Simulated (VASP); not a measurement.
A run of VASP 6.6.1 is set up as follows.

INCAR

```
SYSTEM = Y7S8
ALGO     = Normal         ! electronic algorithm
EDIFF    = 1E-6           ! SCF threshold, eV
ENCUT    = 520            ! plane-wave cutoff, eV
GGA      = PE             ! functional
ISIF     = 2              ! what is computed and relaxed
ISMEAR   = -1             ! smearing method
LASPH    = .TRUE.         ! aspherical terms in the spheres
LCHARG   = .TRUE.         ! write CHGCAR
LELF     = .TRUE.         ! ELF
LREAL    = Auto         
LVHAR    = .TRUE.       
LWAVE    = .FALSE.        ! write WAVECAR
NBANDS   = 76             ! bands
NELM     = 100            ! most SCF steps
PREC     = Accurate       ! precision mode
SIGMA    = 0.1            ! smearing width, eV
```

KPOINTS

```
k-points
0
G
  2 2 2
  0 0 0
```

File POSCAR:

```
Y7S8
1.0
    0.0000000000      5.4844040000      5.4844040000
    5.4844040000      0.0000000000      5.4844040000
    5.4844040000      5.4844040000      0.0000000000
Y S
7 8
Direct
    0.2430800138      0.2568032917      0.2579540092
    0.2430877630      0.2568077589      0.7432925255
    0.2430834782      0.7421519275      0.2579361404
    0.2504063340      0.7494758774      0.7506276890
    0.7577411329      0.2568088529      0.7432828617
    0.7577368480      0.7421499219      0.2579463511
    0.7577338394      0.7421554831      0.7432938018
   -0.0015431941      0.0014314226      0.0025657300
   -0.0015326187      0.0014186592      0.4986752435
   -0.0015422824      0.4975258023      0.0025744821
    0.0004115306      0.4994805270      0.5006215808
    0.5004079751     -0.0005150058      0.0006171135
    0.5023545858      0.0014235822      0.4986761551
    0.5023606941      0.4975253464      0.0025672799
    0.5023527625      0.4975347367      0.4986739671
```

Potentials or basis: VASP PAW PBE potentials, release 64 (Y_sv, S).

Command:

```bash
$ cat potpaw_PBE.64/Y_sv/POTCAR potpaw_PBE.64/S/POTCAR > POTCAR
$ mpirun -np 1 vasp_std > vasp.out
```

Task: What does it give for the pressure?

Result: 1.8 GPa.

Task: Predict the band gap on the k mesh.

Result: None (metal or under the smearing width).

Forces on the atoms (eV/Å):
```
Y    0.000  0.000  0.000
Y    0.000  0.000  0.000
Y    0.001  0.001  0.000
Y    0.000  0.000  0.000
Y    0.000  0.000 -0.001
Y    0.000  0.000  0.000
Y    0.000  0.000  0.000
S    0.001  0.000  0.000
S    0.000 -0.001  0.000
S    0.000  0.000 -0.001
S   -0.002 -0.002  0.000
S   -0.002 -0.002  0.000
S    0.000  0.000  0.000
S    0.000  0.001  0.000
S   -0.001  0.000  0.000
```

Caveat: the k mesh is coarse (spacing up to 0.50 Å⁻¹), so the values aren't converged.

The PBE single point behind this (15 atoms in its input) took 4.3 min of wall time on one MPI rank of Intel Xeon 6975P-C (Granite Rapids). The host was shared with other jobs.
